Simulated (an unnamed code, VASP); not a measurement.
# Cross-check of BiClO between VASP and the unnamed code, part 2 of 2

Aim: how closely do two programs agree when they are given the same cell, functional and k mesh? The cell is taken from a series of VASP runs on this material, whose earlier steps may have relaxed, scaled or displaced it; both programs get it as it stands.

VASP 6.6.1 and the unnamed code.

So far. Step 2 (VASP: band structure, HSE06): The k-mesh is coarse for exact exchange; levels may shift by about 0.1 eV on a finer one.

## 3. The unnamed code: band structure, HSE06

Level of this step: the unnamed code beside VASP: Kohn-Sham DFT, plane waves, HSE06 (unnamed code).

The unnamed code runs on its default PAW (the set named soft_2) files.

The same cell, functional, mesh and smearing now go to the unnamed code, which takes its cutoff from its data sets.

Contents of input.yaml:

```yaml
crystal:
  lattice:
    - [3.88551, 0.0, 0.0]
    - [0.0, 3.88551, 0.0]
    - [0.0, 0.0, 7.3489]
  atoms:
    - { symbol: Bi, position: [0.0, 0.5, 0.67096] }
    - { symbol: Bi, position: [0.5, 0.0, 0.32904] }
    - { symbol: Cl, position: [0.5, 0.0, 0.8528] }
    - { symbol: Cl, position: [0.0, 0.5, 0.1472] }
    - { symbol: O, position: [0.5, 0.5, 0.5] }
    - { symbol: O, position: [0.0, 0.0, 0.5] }
hamiltonian:
  xc: { exchange: pbe, correlation: pbe, exx: { coeff: 0.25, omega: 0.2 } }
  pseudopotentials: { kind: paw }
kpoints:
  mp_grid: { grid: [4, 4, 2] }
  band_path:
    path:
      - [0.0, 0.0, 0.0]
      - [0.0, 0.42857, 0.0]
      - [0.28571, 0.5, 0.0]
      - [0.28571, 0.28571, 0.0]
      - [0.0, 0.0, 0.07143]
      - [0.0, 0.0, 0.5]
      - [0.0, 0.42857, 0.5]
      - [0.35714, 0.5, 0.5]
      - [0.28571, 0.28571, 0.5]
      - [0.0, 0.5, 0.14286]
      - [0.5, 0.5, 0.0]
      - [0.5, 0.5, 0.5]
    npoints: 1
scf:
  occupations: { method: gaussian, width: 0.03 }
  n_extra_bands: 9
output:
  forces: true
  stress: true
  eigenvalues: true
```

On the command line:

```
dft run input.yaml --threads 4 --pin off --max-ram 9216MiB --backend cpu --events-out ev --progress --plain --runs-dir out
```

Numbers of over 12 decimals in the logs are rounded to 6 here.

The log of the run:

```text
Warning: output.stress: scf.convergence.dr2_threshold = 1e-7 eV (the SCF's general default) is looser than the 6e-10 eV advised for a printed stress (1e-10 eV for each atom of the cell: 6). What an SCF threshold leaves in a stress goes as its square root, and in the free energy as the threshold itself, and one threshold admits the most on a small cell: [figures from the program's tests cut] Set scf.convergence.dr2_threshold to 6e-10 eV or tighter. The threshold is an SCF's pass mark: one that does not reach it within its budget of iterations ends unconverged, or closes short of it on a stop that the run arms, and scf.convergence.dr2_threshold's page says what that costs each kind of run
Warning: output.stress: scf.exx.energy_threshold = 1e-6 eV is looser than the 6e-8 eV advised for a stress under a hybrid functional (1e-8 eV for each atom of the cell: 6). Every SCF of the exchange loop can meet its threshold on dr2 while the loop round them stops early: no threshold on dr2 bounds what that leaves in the stress. Set scf.exx.energy_threshold to 6e-8 eV or tighter. The threshold is the loop's pass mark: a loop that does not reach it within its budget of cycles ends unconverged, and scf.exx.energy_threshold's page has the law
scf.n_extra_bands = 9 over 28 filled bands (N_el = 56.0): the run solves 37 bands
Engine: dft, aarch64-unknown-linux-gnu
Pseudopotentials: kind: paw
Pseudopotential: Bi, paw, valence charge 15, recommended cutoff 420 eV (normal), Bi.paw
Pseudopotential: Cl, paw, valence charge 7, recommended cutoff 420 eV (normal), Cl.paw
Pseudopotential: O, paw, valence charge 6, recommended cutoff 420 eV (normal), O.paw
Functional definition: unnamed
  parameter a_1 = 0.25
  parameter omega_1 = 0.2/angstrom
  exchange = pbe_x + (-a_1)*pbe_x_sr(omega_1) + a_1*exact_x_sr(omega_1)
  correlation = pbe_c
Crystal: 6 atoms, lattice volume = 110.948 Å³
Basis set: ecut = 420 eV, 2177 PW (Γ), exchange–correlation on 54×54×100 points (8 copies of the dense FFT grid, shifted against one another)
Bands: 37, of which v1, the nominal top of the filled ones, is band 28 counted from 1 (27 counted from 0)
Symmetry: 16 space group operations
Space group: P4/nmm (ITA 129), of the structure as read, at distance tolerance 4.8e-5 Å
k-points: 12 of 32
Non-local potential: Bi, projectors of the file, l = 0: 2, l = 1: 2, l = 2: 2, l = 3: 2
Non-local potential: Cl, projectors of the file, l = 0: 2, l = 1: 2, l = 2: 2
Non-local potential: O, projectors of the file, l = 0: 2, l = 1: 2, l = 2: 1
PAW form: soft (Blöchl's): semilocal exchange-correlation on the pseudo side does not see the compensation charge
PAW frozen core: Bi, regenerated for the run's functional, and the local potential with it (the file was generated under x = pbe(κ = 0.804, μ = 0.219515), c = pbe(β = 0.066725))
PAW frozen core: Cl, regenerated for the run's functional, and the local potential with it (the file was generated under x = pbe(κ = 0.804, μ = 0.219515), c = pbe(β = 0.066725))
PAW frozen core: O, regenerated for the run's functional, and the local potential with it (the file was generated under x = pbe(κ = 0.804, μ = 0.219515), c = pbe(β = 0.066725))
PAW one-centre angular grid: Bi, 590 points (default); XC on 64 Gauss nodes
PAW one-centre angular grid: Cl, 110 points (default); XC on 64 Gauss nodes
PAW one-centre angular grid: O, 110 points (default); XC on 96 Gauss nodes
Initial density: superposition of atomic densities (neutral atoms: chi_scale 0, normalization atom), corrected by the library's trained network
Initial wavefunctions: pseudopotential atomic-orbital guess
Functional: x = pbe(κ = 0.804, μ = 0.219515), c = pbe(β = 0.066725), warm-up for x = pbe(κ = 0.804, μ = 0.219515) + 0.25 (exact − pbe) at short range (hse, ω = 0.2 Å⁻¹), c = pbe(β = 0.066725)
SCF iter   1: F=—  HF=-28089.399699 eV  |F-HF|=—  |Δ(HF+E_count)|=         —  Δρ=1.59e-3  dr2=2.49e-3  ethr=1.77e-3  ⟨swp⟩=14.8  Hψ=2116  notcnv=0
preconditioner: auto → none  [insulator: Δε(μ)=2.706 eV  Ē_g=18.304 eV  σ=0.030 eV  W_gap=1.00  n_scr=28 (ndim 8)  ℏωp=26.4 eV  f_vac=0.006  D(μ)=0.00/eV (n_scr^D=0)]
SCF iter   2: F=-28089.402578 eV  HF=-28089.402477 eV  |F-HF|=1.01e-4  |Δ(HF+E_count)|=   2.78e-3  Δρ=7.09e-4  dr2=4.60e-4  ethr=4.44e-6  ⟨swp⟩=5.1  Hψ=1487  notcnv=0  defer=10
SCF 1 stopped early in 2 iterations: F = -28089.402578 eV  dr2 = 4.60e-4
  greatest PAW one-centre occupation: 0.991 electrons in one spin orbital (limit 2), on the Bi atom at site 1 (counted from 0), in its partial waves of l = 2
Initial density: handed on by an earlier stage of this run
Initial wavefunctions: those handed on with the density
Functional: x = pbe(κ = 0.804, μ = 0.219515) + 0.25 (exact − pbe) at short range (hse, ω = 0.2 Å⁻¹), c = pbe(β = 0.066725)
Exchange kernel: α = 0.2500, screened, ω = 0.2000 Å⁻¹, Wigner–Seitz truncation, v(0) = 1106.7241 eV·Å³, q-mesh 4×4×2, nearest image of the exchange supercell L = 14.70 Å, pair-density grid 20×20×36, without the augmentation charges, whose exchange is taken in its separable form by FFT convolution over the k-point mesh (sized by the pseudopotential files, 25×25×50 at the most), smooth part of the exact exchange by density-matrix convolution
Frozen-core exchange: fock
SCF iter   1: F=—  HF=-28097.432219 eV  |F-HF|=—  |Δ(HF+E_count)|=         —  Δρ=7.60e-3  dr2=6.89e-2  ethr=8.22e-6  ⟨swp⟩=6.9  Hψ=1993  notcnv=0
preconditioner: auto → none  [insulator: Δε(μ)=3.722 eV  Ē_g=20.512 eV  σ=0.030 eV  W_gap=1.00  n_scr=28 (ndim 8)  ℏωp=26.4 eV  f_vac=0.007  D(μ)=0.00/eV (n_scr^D=0)]
SCF iter   2: F=—  HF=-28097.417546 eV  |F-HF|=—  |Δ(HF+E_count)|=   1.47e-2  Δρ=5.99e-3  dr2=3.34e-2  ethr=8.22e-6  ⟨swp⟩=4.3  Hψ=1338  notcnv=0
SCF iter   3: F=—  HF=-28097.413249 eV  |F-HF|=—  |Δ(HF+E_count)|=   4.30e-3  Δρ=2.51e-3  dr2=1.53e-2  ethr=8.22e-6  ⟨swp⟩=4.1  Hψ=1401  notcnv=0
SCF iter   4: F=—  HF=-28097.430488 eV  |F-HF|=—  |Δ(HF+E_count)|=   1.72e-2  Δρ=2.00e-3  dr2=5.45e-3  ethr=8.22e-6  ⟨swp⟩=3.8  Hψ=1287  notcnv=0
SCF iter   5: F=—  HF=-28097.429185 eV  |F-HF|=—  |Δ(HF+E_count)|=   1.30e-3  Δρ=6.80e-4  dr2=6.59e-4  ethr=8.22e-6  ⟨swp⟩=2.1  Hψ=787  notcnv=0
SCF iter   6: F=—  HF=-28097.429584 eV  |F-HF|=—  |Δ(HF+E_count)|=   3.98e-4  Δρ=3.17e-4  dr2=1.97e-4  ethr=1.04e-6  ⟨swp⟩=3.5  Hψ=985  notcnv=0
iter 7 solved again at ethr=4.21e-9 eV; its pass at ethr=3.09e-7 eV (dr2=2.36e-6 eV) is discarded
SCF iter   7: F=—  HF=-28097.429549 eV  |F-HF|=—  |Δ(HF+E_count)|=   3.47e-5  Δρ=5.69e-5  dr2=9.33e-6  ethr=4.21e-9  ⟨swp⟩=4.1  Hψ=2141  notcnv=0  defer=1
SCF iter   8: F=—  HF=-28097.429585 eV  |F-HF|=—  |Δ(HF+E_count)|=   3.66e-5  Δρ=1.52e-4  dr2=2.73e-5  ethr=4.20e-9  ⟨swp⟩=4.4  Hψ=1206  notcnv=0
SCF iter   9: F=-28097.429580 eV  HF=-28097.429579 eV  |F-HF|=3.40e-7  |Δ(HF+E_count)|=   6.07e-6  Δρ=2.72e-5  dr2=1.37e-6  ethr=4.20e-9  ⟨swp⟩=4.0  Hψ=1038  notcnv=0
SCF 2 stopped early in 9 iterations: F = -28097.429580 eV  dr2 = 1.37e-6
  Residual-converged pass: ⟨swp⟩=4.0  Hψ=1158  notcnv=0  max |occ|·‖R‖ = 6.5e-6 eV (tolerance 6.7e-6 eV)  dr2=1.35e-6  dr2_onsite=3.59e-8  max |Δocc| = 0.0e0
hybrid outer 1: dexx = +2.042e-2 eV, tail = 5.76e-5 eV
Exchange kernel: α = 0.2500, screened, ω = 0.2000 Å⁻¹, Wigner–Seitz truncation, v(0) = 1106.7241 eV·Å³, q-mesh 4×4×2, nearest image of the exchange supercell L = 14.70 Å, pair-density grid 20×20×36, without the augmentation charges, whose exchange is taken in its separable form by FFT convolution over the k-point mesh (sized by the pseudopotential files, 25×25×50 at the most), smooth part of the exact exchange by density-matrix convolution
Frozen-core exchange: fock
SCF iter   1: F=—  HF=-28097.429009 eV  |F-HF|=—  |Δ(HF+E_count)|=         —  Δρ=5.84e-5  dr2=5.27e-6  ethr=5.15e-7  ⟨swp⟩=4.5  Hψ=932  notcnv=0
preconditioner: auto → none  [insulator: Δε(μ)=3.717 eV  Ē_g=20.531 eV  σ=0.030 eV  W_gap=1.00  n_scr=28 (ndim 8)  ℏωp=26.4 eV  f_vac=0.010  D(μ)=0.00/eV (n_scr^D=0)]
SCF iter   2: F=—  HF=-28097.429009 eV  |F-HF|=—  |Δ(HF+E_count)|=   1.73e-7  Δρ=1.49e-5  dr2=2.66e-7  ethr=6.97e-9  ⟨swp⟩=3.8  Hψ=1099  notcnv=0
SCF iter   3: F=—  HF=-28097.429010 eV  |F-HF|=—  |Δ(HF+E_count)|=   9.20e-7  Δρ=6.51e-6  dr2=2.81e-8  ethr=1.61e-10  ⟨swp⟩=4.7  Hψ=1477  notcnv=0  defer=2
SCF iter   4: F=—  HF=-28097.429010 eV  |F-HF|=—  |Δ(HF+E_count)|=   1.03e-8  Δρ=2.43e-6  dr2=4.91e-9  ethr=4.66e-11  ⟨swp⟩=4.8  Hψ=890  notcnv=0  defer=4
SCF iter   5: F=-28097.429010 eV  HF=-28097.429010 eV  |F-HF|=3.64e-12  |Δ(HF+E_count)|=  8.69e-10  Δρ=4.31e-7  dr2=1.01e-10  ethr=7.03e-12  ⟨swp⟩=3.4  Hψ=1001  notcnv=0
SCF 3 converged in 5 iterations: F = -28097.429010 eV  dr2 = 1.01e-10
  Residual-converged pass: ⟨swp⟩=3.2  Hψ=1101  notcnv=0  max |occ|·‖R‖ = 7.5e-7 eV (tolerance 7.7e-7 eV)  dr2=1.07e-10  dr2_onsite=6.27e-11  max |Δocc| = 0.0e0
hybrid outer 2: dexx = +8.638e-7 eV, tail = 1.57e-8 eV, Δε = 3.17e-3 eV (about 6.43e-5 eV left of the loop's levels), ΔF = 1.90e-3 eV/Å (tail 4.16e-4)
NSCF: frozen V_eff on 12 k-points
hybrid SCF converged: 2 outer / 14 inner (+2 warm-up), last move |dexx| = 8.64e-7 eV, tail = 1.57e-8 eV
Stability not checked: this state was not tested for a lower state beside it, because the functional holds exact exchange (a hybrid, or Hartree-Fock), whose exchange loop this test does not read (fock_operator; see scf.lower_state_search)
Free energy (F): -28097.429010 eV
Frozen-core exchange: fock
Harris-Foulkes:  -28097.429010 eV  (|F-HF|=3.64e-12)
Internal energy: -28097.429010 eV  (E = F + TS)
E sigma→0 (E₀):  -28097.429010 eV
Fermi energy:    8.967723 eV
--- Per-component energies (eV) ---
  E_band       = -293.659713
  E_kinetic    = 1274.885580
  E_local      = -4725.200763  (includes V_loc(G=0)·N_el)
  E_nonlocal   = 1283.338400
  E_hartree    = 1668.787427
  E_xc         = -534.901825
  E_vxc        = -576.657857  (∫ρ·V_xc dr)
  E_exx        = -140.090816  (= α·E_x^exact, valence–valence)
  E_paw        = -22963.387006  (= ΣΔE_a)
  E_vpaw       = -607.422530  (= ΣTr[D̂ρ^β])
  E_aug_tail   = 0.004244  (compensation charges beyond the density's cutoff)
  E_ewald      = -3960.893269
  E_core_change = 0.029019  (= ΣΔE_core)
  E_smearing   = -0.000000  (= −TS)
  E_closure    = -0.000001  (closes the sum)
  Σ components = -28097.429010   (vs F -28097.429010, Δ=0.00e0)
--- Forces (eV/Å), atoms counted from 1 ---
  atom   1  Bi     0.00000000     0.00000000    -0.25230297
  atom   2  Bi     0.00000000     0.00000000     0.25230297
  atom   3  Cl     0.00000000     0.00000000    -0.08648703
  atom   4  Cl     0.00000000     0.00000000     0.08648703
  atom   5  O     -0.00000000     0.00000000    -0.00000000
  atom   6  O     -0.00000000     0.00000000    -0.00000000
  max |Σ_I F_I| component: 2.78e-17 eV/Å
--- Stress (GPa, compression-positive) ---
        0.276377       0.000000       0.000000
        0.000000       0.276377       0.000000
        0.000000       0.000000       0.681994
  P = ⅓ Tr σ = 0.4116 GPa (4.116 kbar)
--- Band table (eV; the first three rows and the last of 12) ---
  k-point 0: bands = [... 24 lower, 5.8828, 5.8828, 6.0044, 6.3705, 11.3653, 12.0699, 13.7233, 13.7233, ... 5 higher]
  k-point 1: bands = [... 24 lower, 6.1861, 6.1861, 6.6577, 6.6755, 10.8260, 11.2926, 13.7490, 13.7490, ... 5 higher]
  k-point 2: bands = [... 24 lower, 5.9272, 6.4279, 6.7939, 6.7944, 12.6749, 13.0657, 13.1848, 13.3973, ... 5 higher]
  k-point 11: bands = [... 24 lower, 5.5103, 5.5103, 6.2066, 6.2066, 12.7965, 12.7965, 14.5908, 14.5908, ... 5 higher]
```

Wall time 57 s (4 threads of Arm Neoverse V1, shared host); peak memory 1.4 GiB.

## 4. Side by side

Known differences besides the potentials themselves: exact exchange at q = 0 is treated differently, which shows on coarse meshes; VASP keeps PBE cores, the unnamed code makes them for the functional; the cutoff is 420 eV in the unnamed code and 460 eV in VASP; VASP takes a coarser grid for exact exchange (PRECFOCK = Fast). Total energies have different zeros and are not compared.

Both answers:

| quantity | unnamed code | VASP | difference |
| --- | --- | --- | --- |
| gap over the path points (eV) | 3.623 | 3.624 | 0.000 |

Forces (eV/Å; atoms numbered as in POSCAR):

| atom | unnamed code x, y, z | VASP x, y, z |
| --- | --- | --- |
| Bi1 | 0.000, 0.000, -0.252 | 0.000, 0.000, -0.184 |
| Bi2 | 0.000, 0.000, 0.252 | 0.000, 0.000, 0.184 |
| Cl3 | 0.000, 0.000, -0.086 | 0.000, 0.000, -0.082 |
| Cl4 | 0.000, 0.000, 0.086 | 0.000, 0.000, 0.082 |
| O5 | 0.000, 0.000, 0.000 | 0.000, 0.000, 0.000 |
| O6 | 0.000, 0.000, 0.000 | 0.000, 0.000, 0.000 |

Levels at points of the path, from each program's valence-band top (eV; 4 filled, then empty):

| k (reciprocal lattice) | unnamed code | VASP |
| --- | --- | --- |
| 0.000 0.000 0.000 | -1.32 -1.32 -1.20 -0.83 4.16 4.87 6.52 | -1.32 -1.32 -1.20 -0.83 4.16 4.86 6.53 |
| 0.000 0.429 0.000 | -1.24 -1.00 -0.12 -0.10 5.58 5.92 6.19 | -1.24 -1.00 -0.12 -0.10 5.59 5.93 6.21 |
| 0.286 0.500 0.000 | -1.30 -1.30 -0.89 -0.89 5.60 5.60 6.78 | -1.30 -1.30 -0.89 -0.89 5.61 5.61 6.79 |
| 0.286 0.286 0.000 | -1.12 -1.01 -0.87 -0.52 5.10 6.31 6.43 | -1.11 -1.01 -0.87 -0.52 5.11 6.32 6.44 |
| 0.000 0.000 0.071 | -1.30 -1.30 -1.17 -0.81 4.13 4.83 6.52 | -1.30 -1.30 -1.17 -0.81 4.13 4.82 6.53 |
| 0.000 0.000 0.500 | -1.02 -1.02 -0.55 -0.53 3.62 4.09 6.55 | -1.01 -1.01 -0.54 -0.53 3.62 4.08 6.56 |
| 0.000 0.429 0.500 | -0.97 -0.93 -0.31 0.00 5.47 5.69 6.41 | -0.97 -0.93 -0.31 0.00 5.48 5.70 6.43 |
| 0.357 0.500 0.500 | -1.34 -1.34 -1.16 -1.16 5.37 5.37 7.34 | -1.34 -1.34 -1.16 -1.16 5.38 5.38 7.34 |
| 0.286 0.286 0.500 | -1.23 -1.16 -0.91 -0.43 4.43 6.27 6.52 | -1.22 -1.16 -0.91 -0.42 4.44 6.26 6.53 |
| 0.000 0.500 0.143 | -1.14 -1.14 -0.10 -0.10 5.67 5.67 6.41 | -1.14 -1.14 -0.10 -0.10 5.68 5.68 6.42 |

The forces differ by 23 meV/Å r.m.s., which is 33.8 % of the r.m.s. force of 0.07 eV/Å (both taken over all components). Among the levels compared at these points, filled levels agree within 9 meV and empty ones within 14 meV.

## 5. Other set-ups

Further runs change the set-up of one program: the unnamed code's method, potentials or start, or VASP's data sets, cutoff or form of LDA. The table gives the unnamed code less VASP for each quantity, since a change that brings one quantity closer may part another.

| run | r.m.s. force difference (meV/Å) | gap over the path points (eV) |
| --- | --- | --- |
| as above | 23 | -3.0e-4 |
| cores kept as stored | 22 | 1.0e-3 |

The further unnamed-code run took 55 s on 4 threads of Arm Neoverse V1, shared host.

## 6. Results

```yaml
r_m_s_force_difference_band_structure_hse06: 23 meV/Å
```

The r.m.s. force difference is 23 meV/Å (band structure, HSE06), beyond the 12 meV/Å picked in this series as the mark of a large difference. Band structure, HSE06, cores kept as stored: the difference in gap over the path points goes from -3.0e-4 to 1.0e-3 eV. 2 further runs of this series are not shown here. Such differences can come from data sets, numerical settings and the points named under the comparisons, not from the functional's error against experiment.

[Lines on the potential files, build, host, timing and source positions are cut from VASP's logs without a mark.]

[Logs are printed without paths, hosts, clocks, repeated set-up lines and the standing remarks that a program may print on its own settings, such as how far it seeks lower states.]

[Hosts, paths, dates, database ids (printed as entryN), source tags and the programs' standing remarks are cut or masked in the printed files.]
